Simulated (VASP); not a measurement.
# ZnIr (P-6m2) in VASP: a series of runs, part 2 of 2

VASP 6.6.1. The steps go on from the part before.

## Step 3: Single point, PBEsol (biaxial strain in the a-b plane: +3.0 %, then relaxed in part)

The input, INCAR:

```
ALGO = Normal
EDIFF = 1E-6
ENCUT = 520
GGA = PS
ISIF = 2
ISMEAR = 0
LASPH = T
LCHARG = T
LELF = T
LREAL = F
LVHAR = T
LWAVE = F
NBANDS = 18
NELM = 60
PREC = Accurate
SIGMA = 0.1
```

The input, KPOINTS:

```
k-points
0
Gamma
  18 18 10
```

The input, POSCAR:

```
ZnIr
1.0
    2.8404779789      0.0000000000      0.0000000000
   -1.4202389895      2.4599260886      0.0000000000
    0.0000000000      0.0000000000      4.0525303772
Zn Ir
1 1
Direct
    0.6666666667      0.3333333333      0.5000000000
    0.0000000000      0.0000000000      0.0000000000
```

Potentials or basis: VASP PAW PBE potentials, release 64 (Zn, Ir).

Command:

```console
> cat potpaw_PBE.64/Zn/POTCAR potpaw_PBE.64/Ir/POTCAR > POTCAR
> mpirun -np 1 vasp_std > vasp.out
```

OUTCAR:

```text
EDIFF = 1E-6
   ENCUT = 520
   GGA = PS
   ISIF = 2
   ISMEAR = 0
   LASPH = T
   LREAL = F
   NELM = 60
   PREC = Accurate

 ion  position               nearest neighbor table
   1  0.667  0.333  0.500-   2 2.61   2 2.61   2 2.61   2 2.61   2 2.61   2 2.61
   2  0.000  0.000  0.000-   1 2.61   1 2.61   1 2.61   1 2.61   1 2.61   1 2.61

  LATTYP: Found a hexagonal cell.
 ALAT       =     2.8404779789
 C/A-ratio  =     1.4267071976

  Lattice vectors:

 A1 = (   2.8404779789,   0.0000000000,   0.0000000000)
 A2 = (  -1.4202389895,   2.4599260886,   0.0000000000)
 A3 = (   0.0000000000,   0.0000000000,   4.0525303772)

Analysis of symmetry for initial positions (statically):
=====================================================================
 Subroutine PRICEL returns:
 Original cell was already a primitive cell.

 Routine SETGRP: Setting up the symmetry group for a
 hexagonal supercell.

 Subroutine GETGRP returns: Found 12 space group operations
 (whereof 12 operations were pure point group operations)
 out of a pool of 24 trial point group operations.

The static configuration has the point symmetry D_3h.

Analysis of symmetry for dynamics (positions and initial velocities):
=====================================================================
 Subroutine PRICEL returns:
 Original cell was already a primitive cell.

 Routine SETGRP: Setting up the symmetry group for a
 hexagonal supercell.

 Subroutine GETGRP returns: Found 12 space group operations
 (whereof 12 operations were pure point group operations)
 out of a pool of 24 trial point group operations.

The dynamic configuration has the point symmetry D_3h.

 Subroutine INISYM returns: Found 12 space group operations
 (whereof 12 operations are pure point group operations),
 and found     1 'primitive' translations

----------------------------------------------------------------------------------------

[... 110 lines left out ...]
   IMIX   =      4    mixing-type and parameters
     AMIX     =   0.40;   BMIX     =  1.00
     AMIX_MAG =   1.60;   BMIX_MAG =  1.00
  volume/ion in A,a.u.               =      14.16        95.54
  Fermi-wavevector in a.u.,A,eV,Ry     =   1.481840  2.800272 29.876354  2.195850
  Thomas-Fermi vector in A             =   2.595700
   LORBIT       =      0    0 simple, 1 ext, 2 COOP (PROOUT), +10 PAW based schemes
   GGA     = PS    functional components
   LHFCALC =     F    Hartree Fock is set to
   AEXX    =    0.0000 exact exchange contribution
   IVDW    =     0    specifies the selected vdW correction
   LEPSILON=     F    determine dielectric tensor
   LRPA    =     F    only Hartree local field effects (RPA)
 non-spin polarized calculation
 Gauss-broadening in eV      SIGMA  =   0.10
  energy-cutoff  :      520.00
  volume of cell :       28.32
 maximum number of plane-waves:       775
 NGX is ok and might be reduce to    24
   NGX = 11   NGY = 11   NGZ = 15

 number of electron      21.0000008 magnetization

 Free energy of the ion-electron system (eV)
  ---------------------------------------------------
  ext. energy  EPLUGINS =         0.00000000
  ---------------------------------------------------
  free energy    TOTEN  =       -11.68942318 eV

  energy without entropy =      -11.68425544  energy(sigma->0) =      -11.68683931

 E-fermi :   5.9785     XC(G=0): -13.1003

 val. band max:        5.9744769006   @ k =   0.2778   0.0556   0.5000
 cond. band min:       5.9822345219   @ k =   0.2222   0.1111   0.5000
 fundamental gap:      0.0077576213
 Fermi energy:         5.9784725053

 k-point     1 :       0.0000    0.0000    0.0000
  band No.  band energies     occupation
      1      -4.2883      2.00000
      2      -1.6250      2.00000
      3      -0.8893      2.00000
      4      -0.8893      2.00000
      5      -0.6263      2.00000
      6      -0.6263      2.00000
[... 481 lines left out ...]
      5      -0.5171      2.00000
      6       0.7647      2.00000
[... 10 lines left out ...]
     17      19.6778      0.00000
     18      23.0972      0.00000

 [... further k-points ...]

------------------------ aborting loop because EDIFF is reached ----------------------------------------

  FORCE on cell =-STRESS in cart. coord.  units (eV):
  Direction    XX          YY          ZZ          XY          YZ          ZX
  --------------------------------------------------------------------------------------
  -------------------------------------------------------------------------------------
  Total       -1.7091403     -1.7091403      0.1410007      0.0000000      0.0000000      0.0000000
  in kB      -96.7049106    -96.7049106      7.9779636      0.0000000      0.0000000      0.0000000
  external PRESSURE =     -61.8106192 kB  Pullay stress =       0.0000000 kB

 VOLUME and BASIS-vectors are now :
 -----------------------------------------------------------------------------
  energy-cutoff  :      520.00
  volume of cell :       28.32
      direct lattice vectors                 reciprocal lattice vectors
     2.840477979  0.000000000  0.000000000     0.352053425  0.203258139  0.000000000
    -1.420238990  2.459926089  0.000000000     0.000000000  0.406516279  0.000000000
     0.000000000  0.000000000  4.052530377     0.000000000  0.000000000  0.246759409

 POSITION                                       TOTAL-FORCE (eV/Angst)
 -----------------------------------------------------------------------------------
      1.42024      0.81998      2.02627        -0.000000     -0.000000      0.000000
      0.00000      0.00000      0.00000         0.000000      0.000000      0.000000
 -----------------------------------------------------------------------------------
    total drift:                               -0.000000      0.000000      0.000000

  FREE ENERGIE OF THE ION-ELECTRON SYSTEM (eV)
  ---------------------------------------------------
  free  energy   TOTEN  =       -11.6894231756 eV

  energy  without entropy=      -11.6842554431  energy(sigma->0) =      -11.68683931
```

stdout:

```text
POSCAR found type information on POSCAR ZnIr
 POSCAR found :  2 types and       2 ions
 scaLAPACK will be used
 -----------------------------------------------------------------------------
|                                                                             |
|                                                                             |
|     You enforced a specific xc type in the INCAR file but a different       |
|     I HOPE YOU KNOW WHAT YOU ARE DOING!                                     |
|                                                                             |
 -----------------------------------------------------------------------------

 LDA part: xc-table for (Slater+PW92), standard interpolation
 POSCAR, INCAR and KPOINTS ok, starting setup
 FFT: planning ... GRIDC
 FFT: planning ... GRID_SOFT
 FFT: planning ... GRID
 WAVECAR not read
 entering main loop
```

Wall time 34 s (1 thread of Intel Xeon 6975P-C (Granite Rapids), shared host); peak memory 0.24 GiB.

What came out:

| Item | Value |
| --- | --- |
| Free energy | -11.6894 eV |
| Pressure | -6.2 GPa |
| Band gap on the k mesh | zero (an odd number of electrons rules out a gap without spin polarisation) |

Caveat: the cell differs from its parent crystal (biaxial strain in the a-b plane: +3.0 %, then relaxed in part); the cell stands under tension; the PAW data sets were made with another functional, which shifts forces and pressure a little; spin-orbit coupling is left out, which moves the levels of the heavy elements.

## Step 4: Single point, PBEsol (biaxial strain in the a-b plane: +3.0 %)

The input, INCAR:

```
ALGO = Fast
EDIFF = 1E-7
ENCUT = 520
GGA = PS
ISIF = 2
ISMEAR = 0
LASPH = T
LCHARG = T
LELF = T
LREAL = F
LVHAR = T
LWAVE = F
NBANDS = 18
NELM = 80
PREC = Accurate
SIGMA = 0.1
```

KPOINTS is that of step 3.

The input, POSCAR:

```
ZnIr
1.0
    2.8404779789      0.0000000000      0.0000000000
   -1.4202389895      2.4599260887      0.0000000000
    0.0000000000      0.0000000000      4.0786314817
Zn Ir
1 1
Direct
    0.6666666667      0.3333333333      0.5000000000
    0.0000000000      0.0000000000      0.0000000000
```

Command:

```console
> cat potpaw_PBE.64/Zn/POTCAR potpaw_PBE.64/Ir/POTCAR > POTCAR
> mpirun -np 1 vasp_std > vasp.out
```

It took 44 s on 1 thread of Intel Xeon 6975P-C (Granite Rapids), shared host; peak memory 0.24 GiB.

It converged, with:

```
Free energy            : -11.6891 eV
Pressure               : -7.5 GPa
Band gap on the k mesh : zero (an odd number of electrons rules out a gap without spin polarisation)
```

Stress tensor (GPa, compression positive):
```
-10.54   0.00   0.00
  0.00 -10.54   0.00
  0.00   0.00  -1.51
```

Levels at points of the mesh, in eV from the Fermi level:
```tsv
k point	band 8	band 9	band 10	band 11	band 12	band 13
(0.00, 0.00, 0.00)	-2.46	-2.46	-0.11	-0.11	-0.11	6.18
(0.50, 0.00, 0.00)	-3.52	-2.03	-0.55	1.26	3.50	7.42
(0.00, 0.00, 0.50)	-2.79	-2.25	-2.25	-0.23	-0.23	12.65
(0.50, 0.00, 0.50)	-1.32	-1.12	-1.01	0.68	1.27	4.81
```

Caveat: the cell differs from its parent crystal (biaxial strain in the a-b plane: +3.0 %); the cell stands under tension; the PAW data sets were made with another functional, which shifts forces and pressure a little; spin-orbit coupling is left out, which moves the levels of the heavy elements.

## Step 5: Relaxation of cell and atoms, PBEsol

The input, INCAR:

```
ALGO = Normal
EDIFF = 1E-6
EDIFFG = -0.005
ENCUT = 600
GGA = PS
IBRION = 2
ISIF = 3
ISMEAR = 0
LASPH = True
LCHARG = False
LREAL = False
LWAVE = False
NELM = 80
NSW = 100
PREC = Accurate
SIGMA = 0.1
```

KPOINTS is that of step 4.

The input, POSCAR:

```
ZnIr
1.0
    2.7771790596      0.0000000000      0.0000000000
   -1.3885895298      2.4051076165      0.0000000000
    0.0000000000      0.0000000000      4.1638620700
Zn Ir
1 1
Direct
    0.6666666700      0.3333333300      0.5000000000
    0.0000000000      0.0000000000      0.0000000000
```

Command:

```console
> cat potpaw_PBE.64/Zn/POTCAR potpaw_PBE.64/Ir/POTCAR > POTCAR
> mpirun -np 1 vasp_std > vasp.out
```

It took 2 min on 1 thread of Intel Xeon 6975P-C (Granite Rapids), shared host; peak memory 0.27 GiB.

It converged, with:

```yaml
Free_energy: -11.7419 eV
Relaxed_volume: 13.73 Å³/atom
Relaxed_cell: a = 2.761 Å, b = 2.761 Å, c = 4.160 Å, α = 90.00°, β = 90.00°, γ = 120.00°
Space_group_after_relaxing_to_0.1_Å: P-6m2 (No. 187)
Energy_gained_by_relaxing: 1.9 meV/atom
Ionic_steps: 6
Pressure_after_relaxing: 0.0 GPa
Band_gap_on_the_k_mesh: zero (an odd number of electrons rules out a gap without spin polarisation)
```

The path:
| step | energy change (eV) | largest force (eV/Å) | pressure (GPa) | volume (Å³) |
| --- | --- | --- | --- | --- |
| 1 | 0.0000 | 0.0000 | -3.21 | 27.81 |
| 2 | 0.0124 | 0.0000 | 7.11 | 26.70 |
| 3 | -0.0035 | 0.0000 | 0.11 | 27.45 |
| 4 | -0.0035 | 0.0000 | -0.07 | 27.46 |
| 5 | -0.0037 | 0.0000 | -0.08 | 27.46 |
| 6 | -0.0037 | 0.0000 | -0.04 | 27.46 |

Final structure:
```
CELL_PARAMETERS angstrom
2.76066 0.00000 0.00000
-1.38033 2.39080 0.00000
0.00000 0.00000 4.16031
ATOMIC_POSITIONS crystal
Zn 0.66667 0.33333 0.50000
Ir 0.00000 0.00000 0.00000
```

Levels at points of the mesh, in eV from the Fermi level:
```
           k point  band 8  band 9  band 10  band 11  band 12  band 13
(0.00, 0.00, 0.00)   -2.68   -2.68    -0.78    -0.02    -0.02     5.55
(0.50, 0.00, 0.00)   -3.81   -1.96    -0.60     1.54     3.75     7.13
(0.00, 0.00, 0.50)   -3.35   -2.51    -2.51    -0.11    -0.11    11.76
(0.50, 0.00, 0.50)   -1.31   -1.27    -1.19     0.65     1.55     4.55
```

Caveat: the PAW data sets were made with another functional, which shifts forces and pressure a little; spin-orbit coupling is left out, which moves the levels of the heavy elements.

## Step 6: The runs side by side

| task | cell | cutoff (eV) | gap on the mesh (eV) | pressure (GPa) |
| --- | --- | --- | --- | --- |
| relaxation of cell and atoms | relaxed from a = 2.777, b = 2.777, c = 4.164 Å, angles 90.0, 90.0, 120.0°, 2 atoms | 600 | none | 0.0 |
| single point | a = 2.840, b = 2.840, c = 4.053 Å, angles 90.0, 90.0, 120.0°, 2 atoms | 520 | none | -6.2 |
| single point | a = 2.840, b = 2.840, c = 4.079 Å, angles 90.0, 90.0, 120.0°, 2 atoms | 520 | none | -7.5 |

Alike in all rows: level PBEsol; potentials or basis VASP PAW PBE potentials, release 64 (Zn, Ir); no spin polarisation; k mesh 18 × 18 × 10; smearing gaussian 0.1 eV.

Caveats: the PAW data sets were made with another functional, which shifts forces and pressure a little; spin-orbit coupling is left out, which moves the levels of the heavy elements; the cell stands under tension (at least some runs).

Total energies depend on the potentials used, so only differences within one code and one set of settings carry meaning.
